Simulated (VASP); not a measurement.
# YHg (P4mm) in VASP: a series of runs

Runs on YHg. Level: r2SCAN. Tasks: single point.

All numbers are computed with VASP 6.6.1; they aren't measurements. Logs are shortened: lines on timing, memory, paths and dates and some standing lists are left out, and cuts for length are marked.

**1. The cell of the first run**

It takes space group P4mm (No. 99, tetragonal). Conventional cell: a = 3.682 Å, b = 3.682 Å, c = 3.682 Å, α = 90.00°, β = 90.00°, γ = 90.00°. Within 4.2 Å of Y (site symmetry 4mm) lie 8 Hg at 3.16 to 3.22 Å and 6 Y at 3.68 Å. Within 4.2 Å of Hg (site symmetry 4mm) lie 8 Y at 3.16 to 3.22 Å and 6 Hg at 3.68 Å.

**2. Single point, r2SCAN**

POSCAR

```
YHg
1.0
    3.6820000000      0.0000000000      0.0000000000
    0.0000000000      3.6820000000      0.0000000000
    0.0000000000      0.0000000000      3.6820000000
Y Hg
1 1
Direct
    0.5000000000      0.5000000000      0.5000000000
    0.0135795763      0.0000000000      0.0000000000
```

INCAR.step1

```
SYSTEM = YHg
PREC     = Accurate       ! precision mode
ENCUT    = 520            ! plane-wave cutoff, eV
ISMEAR   = 0              ! smearing method
SIGMA    = 0.15           ! smearing width, eV
LREAL    = .FALSE.        ! projectors in reciprocal space
LASPH    = .TRUE.         ! aspherical terms in the spheres
NELM     = 100            ! most SCF steps
NBANDS   = 18             ! bands
GGA      = PE             ! functional
ALGO     = Normal         ! electronic algorithm
EDIFF    = 1E-4           ! SCF threshold, eV
LWAVE    = .TRUE.         ! write WAVECAR
LCHARG   = .FALSE.        ! write CHGCAR
```

INCAR.step2

```
SYSTEM = YHg
PREC     = Accurate       ! precision mode
ENCUT    = 520            ! plane-wave cutoff, eV
EDIFF    = 1E-6           ! SCF threshold, eV
ISMEAR   = 0              ! smearing method
SIGMA    = 0.15           ! smearing width, eV
LREAL    = .FALSE.        ! projectors in reciprocal space
LASPH    = .TRUE.         ! aspherical terms in the spheres
NELM     = 100            ! most SCF steps
ALGO     = Normal         ! electronic algorithm
ISIF     = 2              ! what is computed and relaxed
LWAVE    = .FALSE.        ! write WAVECAR
LCHARG   = .FALSE.        ! write CHGCAR
METAGGA  = R2SCAN         ! meta-GGA
LMIXTAU  = .TRUE.       
NBANDS   = 18             ! bands
ISTART   = 1
```

KPOINTS

```
Automatic mesh
0
G
  14 14 14
  0 0 0
```

Potentials or basis: VASP PAW PBE potentials, release 64 (Y_sv, Hg).

Started as:

```
$ cat potpaw_PBE.64/Y_sv/POTCAR potpaw_PBE.64/Hg/POTCAR > POTCAR
$ cp INCAR.step1 INCAR
$ mpirun -np 1 vasp_std > vasp.out
$ cp INCAR.step2 INCAR
$ mpirun -np 1 vasp_std > vasp.out
```

OUTCAR:

```text
SYSTEM = YHg
   PREC = Accurate
   ENCUT = 520
   EDIFF = 1E-6
   ISMEAR = 0
   LREAL = .FALSE.
   LASPH = .TRUE.
   NELM = 100
   ISIF = 2
   METAGGA = R2SCAN
   ISTART = 1

 ion  position               nearest neighbor table
   1  0.500  0.500  0.500-   2 3.16   2 3.16   2 3.16   2 3.16   2 3.22   2 3.22   2 3.22   2 3.22

   2  0.014  0.000  0.000-   1 3.16   1 3.16   1 3.16   1 3.16   1 3.22   1 3.22   1 3.22   1 3.22

  LATTYP: Found a simple cubic cell.
 ALAT       =     3.6820000000

  Lattice vectors:

 A1 = (   3.6820000000,   0.0000000000,   0.0000000000)
 A2 = (   0.0000000000,   3.6820000000,   0.0000000000)
 A3 = (   0.0000000000,   0.0000000000,   3.6820000000)

Analysis of symmetry for initial positions (statically):
=====================================================================
 Subroutine PRICEL returns:
 Original cell was already a primitive cell.

 Routine SETGRP: Setting up the symmetry group for a
 simple cubic supercell.

 Subroutine GETGRP returns: Found  8 space group operations
 (whereof  8 operations were pure point group operations)
 out of a pool of 48 trial point group operations.

The static configuration has the point symmetry C_4v.

Analysis of symmetry for dynamics (positions and initial velocities):
=====================================================================
 Subroutine PRICEL returns:
 Original cell was already a primitive cell.

 Routine SETGRP: Setting up the symmetry group for a
 simple cubic supercell.

 Subroutine GETGRP returns: Found  8 space group operations
 (whereof  8 operations were pure point group operations)
 out of a pool of 48 trial point group operations.

The dynamic configuration has the point symmetry C_4v.

 Subroutine INISYM returns: Found  8 space group operations
 (whereof  8 operations are pure point group operations),
 and found     1 'primitive' translations

----------------------------------------------------------------------------------------

                                     Primitive cell

  volume of cell :      49.9173

  direct lattice vectors                    reciprocal lattice vectors
     3.682000000  0.000000000  0.000000000     0.271591526  0.000000000  0.000000000
     0.000000000  3.682000000  0.000000000     0.000000000  0.271591526  0.000000000
     0.000000000  0.000000000  3.682000000     0.000000000  0.000000000  0.271591526

  length of vectors
     3.682000000  3.682000000  3.682000000     0.271591526  0.271591526  0.271591526

  position of ions in fractional coordinates (direct lattice)
     0.500000000  0.500000000  0.500000000
     0.013579576  0.000000000  0.000000000

  ion indices of the primitive-cell ions
   primitive index   ion index
                 1           1
                 2           2

----------------------------------------------------------------------------------------

 KPOINTS: Automatic mesh

Automatic generation of k-mesh.
 Grid dimensions read from file:
 generate k-points for:   14   14   14

 Generating k-lattice:

  Cartesian coordinates                     Fractional coordinates (reciprocal lattice)
     0.019399395  0.000000000  0.000000000     0.071428571  0.000000000  0.000000000
     0.000000000  0.019399395  0.000000000     0.000000000  0.071428571  0.000000000
     0.000000000  0.000000000  0.019399395     0.000000000  0.000000000  0.071428571

  Length of vectors
     0.019399395  0.019399395  0.019399395

  Shift w.r.t. Gamma in fractional coordinates (k-lattice)
     0.000000000  0.000000000  0.000000000

 Subroutine IBZKPT returns following result:
 ===========================================

 Found    288 irreducible k-points:

 Following reciprocal coordinates:
            Coordinates               Weight
  0.000000  0.000000  0.000000      1.000000
  0.071429  0.000000  0.000000      2.000000
  0.000000  0.071429  0.000000      4.000000
  0.142857  0.000000  0.000000      2.000000
  0.000000  0.142857  0.000000      4.000000
  0.214286  0.000000  0.000000      2.000000
[... 16 lines left out ...]
  0.071429  0.000000  0.214286      8.000000
  0.285714  0.071429  0.000000      8.000000
 [... further k-points ...]
   k-points           NKPTS =    288   k-points in BZ     NKDIM =    288   number of bands    NBANDS=     18
   number of dos      NEDOS =    301   number of ions     NIONS =      2
   total plane-waves  NPLWV =  21952
   dimension x,y,z NGX =    28 NGY =   28 NGZ =   28
   dimension x,y,z NGXF=    56 NGYF=   56 NGZF=   56
   ions per type =               1   1
   NGX,Y,Z   is equivalent  to a cutoff of  12.64, 12.64, 12.64 a.u.
   NGXF,Y,Z  is equivalent  to a cutoff of  25.28, 25.28, 25.28 a.u.
 SYSTEM =  YHg
   PREC   = accura    normal or accurate (medium, high low for compatibility)
   ISTART =      1    job   : 0-new  1-cont  2-samecut
   ICHARG =      0    charge: 1-file 2-atom 10-const
   ISPIN  =      1    spin polarized calculation?
   LNONCOLLINEAR =      F non collinear calculations
   LSORBIT =      F    spin-orbit coupling
   LASPH  =      T    aspherical Exc in radial PAW
   ENCUT  =  520.0 eV  38.22 Ry    6.18 a.u.   6.85  6.85  6.85*2*pi/ulx,y,z
   NELM   =    100;   NELMIN=  2; NELMDL=  0     # of ELM steps
   EDIFF  = 0.1E-05   stopping-criterion for ELM
   LREAL  =      F    real-space projection
   EDIFFG = 0.1E-04   stopping-criterion for IOM
   NSW    =      0    number of steps for IOM
   IBRION =     -1    ionic relax: 0-MD 1-quasi-New 2-CG
   NFREE  =      0    steps in history (QN), initial steepest desc. (CG)
   ISIF   =      2    stress and relaxation
   ISYM   =      2    0-nonsym 1-usesym 2-fastsym
   POTIM  = 0.5000    time-step for ionic-motion
   TEBEG  =    0.0;   TEEND  =   0.0 temperature during run
   PSTRESS=    0.0 pullay stress
   NELECT =      23.0000    total number of electrons
   NUPDOWN=      -1.0000    fix difference up-down
   EMIN   =  10.00;   EMAX   =-10.00  energy-range for DOS
   EFERMI =   0.00;   METHOD = LEGACY
   ISMEAR =     0;   SIGMA  =   0.15  broadening in eV -4-tet -1-fermi 0-gaus
   EFERMI_NEDOS =   21; number of points for ismear=-14 and -15
   IALGO  =     38    algorithm
   IMIX   =      4    mixing-type and parameters
     AMIX     =   0.40;   BMIX     =  1.00
     AMIX_MAG =   1.60;   BMIX_MAG =  1.00
  volume/ion in A,a.u.               =      24.96       168.43
  Fermi-wavevector in a.u.,A,eV,Ry     =   1.264446  2.389457 21.753321  1.598824
  Thomas-Fermi vector in A             =   2.397751
   LORBIT       =      0    0 simple, 1 ext, 2 COOP (PROOUT), +10 PAW based schemes
   METAGGA = R2SCAN    functional components
   LHFCALC =     F    Hartree Fock is set to
   AEXX    =    0.0000 exact exchange contribution
   IVDW    =     0    specifies the selected vdW correction
   LEPSILON=     F    determine dielectric tensor
   LRPA    =     F    only Hartree local field effects (RPA)
 non-spin polarized calculation
 Gauss-broadening in eV      SIGMA  =   0.15
  energy-cutoff  :      520.00
  volume of cell :       49.92
 maximum number of plane-waves:      1376
 NGX is ok and might be reduce to    28
   NGX = 13   NGY = 13   NGZ = 13

 number of electron      23.0000001 magnetization

 Free energy of the ion-electron system (eV)
  ---------------------------------------------------
  ext. energy  EPLUGINS =         0.00000000
  ---------------------------------------------------
  free energy    TOTEN  =       -70.85890913 eV

  energy without entropy =      -70.84411510  energy(sigma->0) =      -70.85151212

 E-fermi :   4.1191     XC(G=0): -11.3799

 val. band max:        4.1128680582   @ k =   0.2143   0.2143   0.2143
 cond. band min:       4.1245736377   @ k =   0.2143   0.2143   0.0000
 fundamental gap:      0.0117055795
 Fermi energy:         4.1190644845

 k-point     1 :       0.0000    0.0000    0.0000
  band No.  band energies     occupation
      1     -40.7639      2.00000
      2     -19.9814      2.00000
      3     -19.9814      2.00000
      4     -19.9808      2.00000
      5      -4.3737      2.00000
      6      -4.1393      2.00000
[... 10 lines left out ...]
     17       8.6617      0.00000
     18       8.6717      0.00000

 k-point     2 :       0.0714    0.0000    0.0000
  band No.  band energies     occupation
      1     -40.7630      2.00000
      2     -19.9942      2.00000
      3     -19.9805      2.00000
      4     -19.9805      2.00000
      5      -4.3000      2.00000
      6      -4.1316      2.00000
[... 10 lines left out ...]
     17       9.2855      0.00000
     18       9.2855      0.00000

 k-point     3 :       0.0000    0.0714    0.0000
  band No.  band energies     occupation
      1     -40.7630      2.00000
      2     -19.9948      2.00000
      3     -19.9805      2.00000
      4     -19.9799      2.00000
      5      -4.2999      2.00000
      6      -4.1300      2.00000
[... 10 lines left out ...]
     17       9.2877      0.00000
     18       9.2940      0.00000

 k-point     4 :       0.1429    0.0000    0.0000
  band No.  band energies     occupation
      1     -40.7607      2.00000
      2     -20.0315      2.00000
      3     -19.9780      2.00000
      4     -19.9780      2.00000
      5      -4.1329      2.00000
      6      -4.1099      2.00000
[... 10 lines left out ...]
     17      10.1740      0.00000
     18      10.1740      0.00000

 k-point     5 :       0.0000    0.1429    0.0000
  band No.  band energies     occupation
      1     -40.7607      2.00000
      2     -20.0321      2.00000
      3     -19.9780      2.00000
      4     -19.9774      2.00000
      5      -4.1328      2.00000
      6      -4.1084      2.00000
[... 10 lines left out ...]
     17      10.1776      0.00000
     18      10.1791      0.00000

 k-point     6 :       0.2143    0.0000    0.0000
  band No.  band energies     occupation
      1     -40.7573      2.00000
      2     -20.0848      2.00000
      3     -19.9744      2.00000
      4     -19.9744      2.00000
      5      -4.0782      2.00000
      6      -4.0143      2.00000
[... 307 lines left out ...]
 k-point    21 :       0.2143    0.0714    0.0000
  band No.  band energies     occupation
      1     -40.7564      2.00000
      2     -20.0834      2.00000
      3     -19.9870      2.00000
      4     -19.9733      2.00000
      5      -4.0627      2.00000
      6      -3.9824      2.00000
[... 10 lines left out ...]
     17      10.6765      0.00000
     18      11.2803      0.00000

 k-point    22 :       0.0000    0.2143    0.0714
  band No.  band energies     occupation
      1     -40.7564      2.00000
      2     -20.0840      2.00000
      3     -19.9870      2.00000
      4     -19.9727      2.00000
      5      -4.0612      2.00000
      6      -3.9831      2.00000
[... 10 lines left out ...]
     17      10.6799      0.00000
     18      11.2819      0.00000

 k-point    23 :       0.0714    0.0000    0.2143
  band No.  band energies     occupation
      1     -40.7564      2.00000
      2     -20.0840      2.00000
      3     -19.9864      2.00000
      4     -19.9733      2.00000
      5      -4.0620      2.00000
      6      -3.9824      2.00000
[... 10 lines left out ...]
     17      10.6771      0.00000
     18      11.2842      0.00000

 k-point    24 :       0.2857    0.0714    0.0000
  band No.  band energies     occupation
      1     -40.7527      2.00000
      2     -20.1414      2.00000
      3     -19.9827      2.00000
      4     -19.9692      2.00000
      5      -4.0270      2.00000
      6      -3.8914      2.00000
[... 10 lines left out ...]
     17      11.5455      0.00000
     18      12.2381      0.00000

 [... further k-points ...]

------------------------ aborting loop because EDIFF is reached ----------------------------------------

  FORCE on cell =-STRESS in cart. coord.  units (eV):
  Direction    XX          YY          ZZ          XY          YZ          ZX
  --------------------------------------------------------------------------------------
  -------------------------------------------------------------------------------------
  Total        0.4539524      0.4628493      0.4628493      0.0000000      0.0000000      0.0000000
  in kB       14.5703361     14.8558960     14.8558960      0.0000000      0.0000000      0.0000000
  external PRESSURE =      14.7607094 kB  Pullay stress =       0.0000000 kB

 VOLUME and BASIS-vectors are now :
 -----------------------------------------------------------------------------
  energy-cutoff  :      520.00
  volume of cell :       49.92
      direct lattice vectors                 reciprocal lattice vectors
     3.682000000  0.000000000  0.000000000     0.271591526  0.000000000  0.000000000
     0.000000000  3.682000000  0.000000000     0.000000000  0.271591526  0.000000000
     0.000000000  0.000000000  3.682000000     0.000000000  0.000000000  0.271591526

 POSITION                                       TOTAL-FORCE (eV/Angst)
 -----------------------------------------------------------------------------------
      1.84100      1.84100      1.84100         0.120897      0.000000     -0.000000
      0.05000      0.00000      0.00000        -0.120897     -0.000000      0.000000
 -----------------------------------------------------------------------------------
    total drift:                                0.000176      0.000000     -0.000000

  FREE ENERGIE OF THE ION-ELECTRON SYSTEM (eV)
  ---------------------------------------------------
  free  energy   TOTEN  =       -70.8589091310 eV

  energy  without entropy=      -70.8441151047  energy(sigma->0) =      -70.85151212
```

Run time: 20 min. Hardware: 1 thread of Intel Xeon 8259CL, shared host; peak memory 0.43 GiB.

What came out:

```yaml
Free_energy: -70.8589 eV
Pressure: 1.5 GPa
Largest_force: 0.121 eV/Å
Band_gap_on_the_k_mesh: zero (an odd number of electrons rules out a gap without spin polarisation)
```

Forces in eV/Å, atoms in the order of the input:
```
Y    0.121  0.000  0.000
Hg  -0.121  0.000  0.000
```

Caveat: the cell differs from its parent crystal (all Hg atoms moved -0.050 Å, as atom 2 towards its neighbour atom 2 (Hg) at 3.682 Å); the PAW data sets were made with another functional, which shifts forces and pressure a little; spin-orbit coupling is left out, which moves the levels of the heavy elements.

**3. Single point, r2SCAN**

POSCAR: that of step 2 with these lines changed.

```diff
@@ -9,2 +9,2 @@
     0.5000000000      0.5000000000      0.5000000000
-    0.0135795763      0.0000000000      0.0000000000
+   -0.0067897882      0.0000000000      0.0000000000
```

INCAR.step1

```
SYSTEM = YHg
PREC = Accurate
ENCUT = 520
ISMEAR = 0
SIGMA = 0.15
LREAL = .False.
LASPH = .True.
NELM = 60
NBANDS = 18
GGA = PE
ALGO = Normal
EDIFF = 1E-4
LWAVE = .True.
LCHARG = .False.
```

INCAR.step2

```
SYSTEM = YHg
PREC = Accurate
ENCUT = 520
EDIFF = 1E-7
ISMEAR = 0
SIGMA = 0.15
LREAL = .False.
LASPH = .True.
NELM = 60
ALGO = Normal
ISIF = 2
LWAVE = .False.
LCHARG = .False.
METAGGA = R2SCAN
LMIXTAU = .True.
NBANDS = 18
ISTART = 1
```

KPOINTS

```
regular mesh
0
Gamma
  14 14 14
  0 0 0
```

Potentials or basis: VASP PAW PBE potentials, release 64 (Y_sv, Hg).

Started as:

```
$ cat potpaw_PBE.64/Y_sv/POTCAR potpaw_PBE.64/Hg/POTCAR > POTCAR
$ cp INCAR.step1 INCAR
$ mpirun -np 1 vasp_std > vasp.out
$ cp INCAR.step2 INCAR
$ mpirun -np 1 vasp_std > vasp.out
```

Run time: 22 min. Hardware: 1 thread of Intel Xeon 8259CL, shared host; peak memory 0.43 GiB.

Results (log left out):

| Quantity | Value |
| --- | --- |
| Free energy | -70.8612 eV |
| Pressure | 1.4 GPa |
| Largest force | 0.060 eV/Å |
| Band gap on the k mesh | zero (an odd number of electrons rules out a gap without spin polarisation) |

Forces in eV/Å, atoms in the order of the input:
```
Y   -0.060  0.000  0.000
Hg   0.060  0.000  0.000
```

Levels at points of the mesh, in eV from the Fermi level:
```tsv
k point	band 9	band 10	band 11	band 12	band 13	band 14
(0.00, 0.00, 0.00)	-7.63	-7.63	0.38	0.39	4.02	4.02
(0.50, 0.00, 0.00)	-7.56	-5.40	-3.80	0.17	1.11	1.11
(0.00, 0.50, 0.00)	-7.56	-5.40	-3.80	0.17	1.11	1.11
(0.50, 0.50, 0.00)	-7.20	-4.85	-0.78	-0.78	0.70	3.03
(0.00, 0.50, 0.50)	-7.20	-4.85	-0.78	-0.78	0.70	3.03
(0.50, 0.50, 0.50)	-7.19	-2.22	-2.19	-2.19	-2.05	5.09
```

Caveat: the cell differs from its parent crystal (all Hg atoms moved +0.025 Å, as atom 2 towards its neighbour atom 2 (Hg) at 3.682 Å); the PAW data sets were made with another functional, which shifts forces and pressure a little; spin-orbit coupling is left out, which moves the levels of the heavy elements.
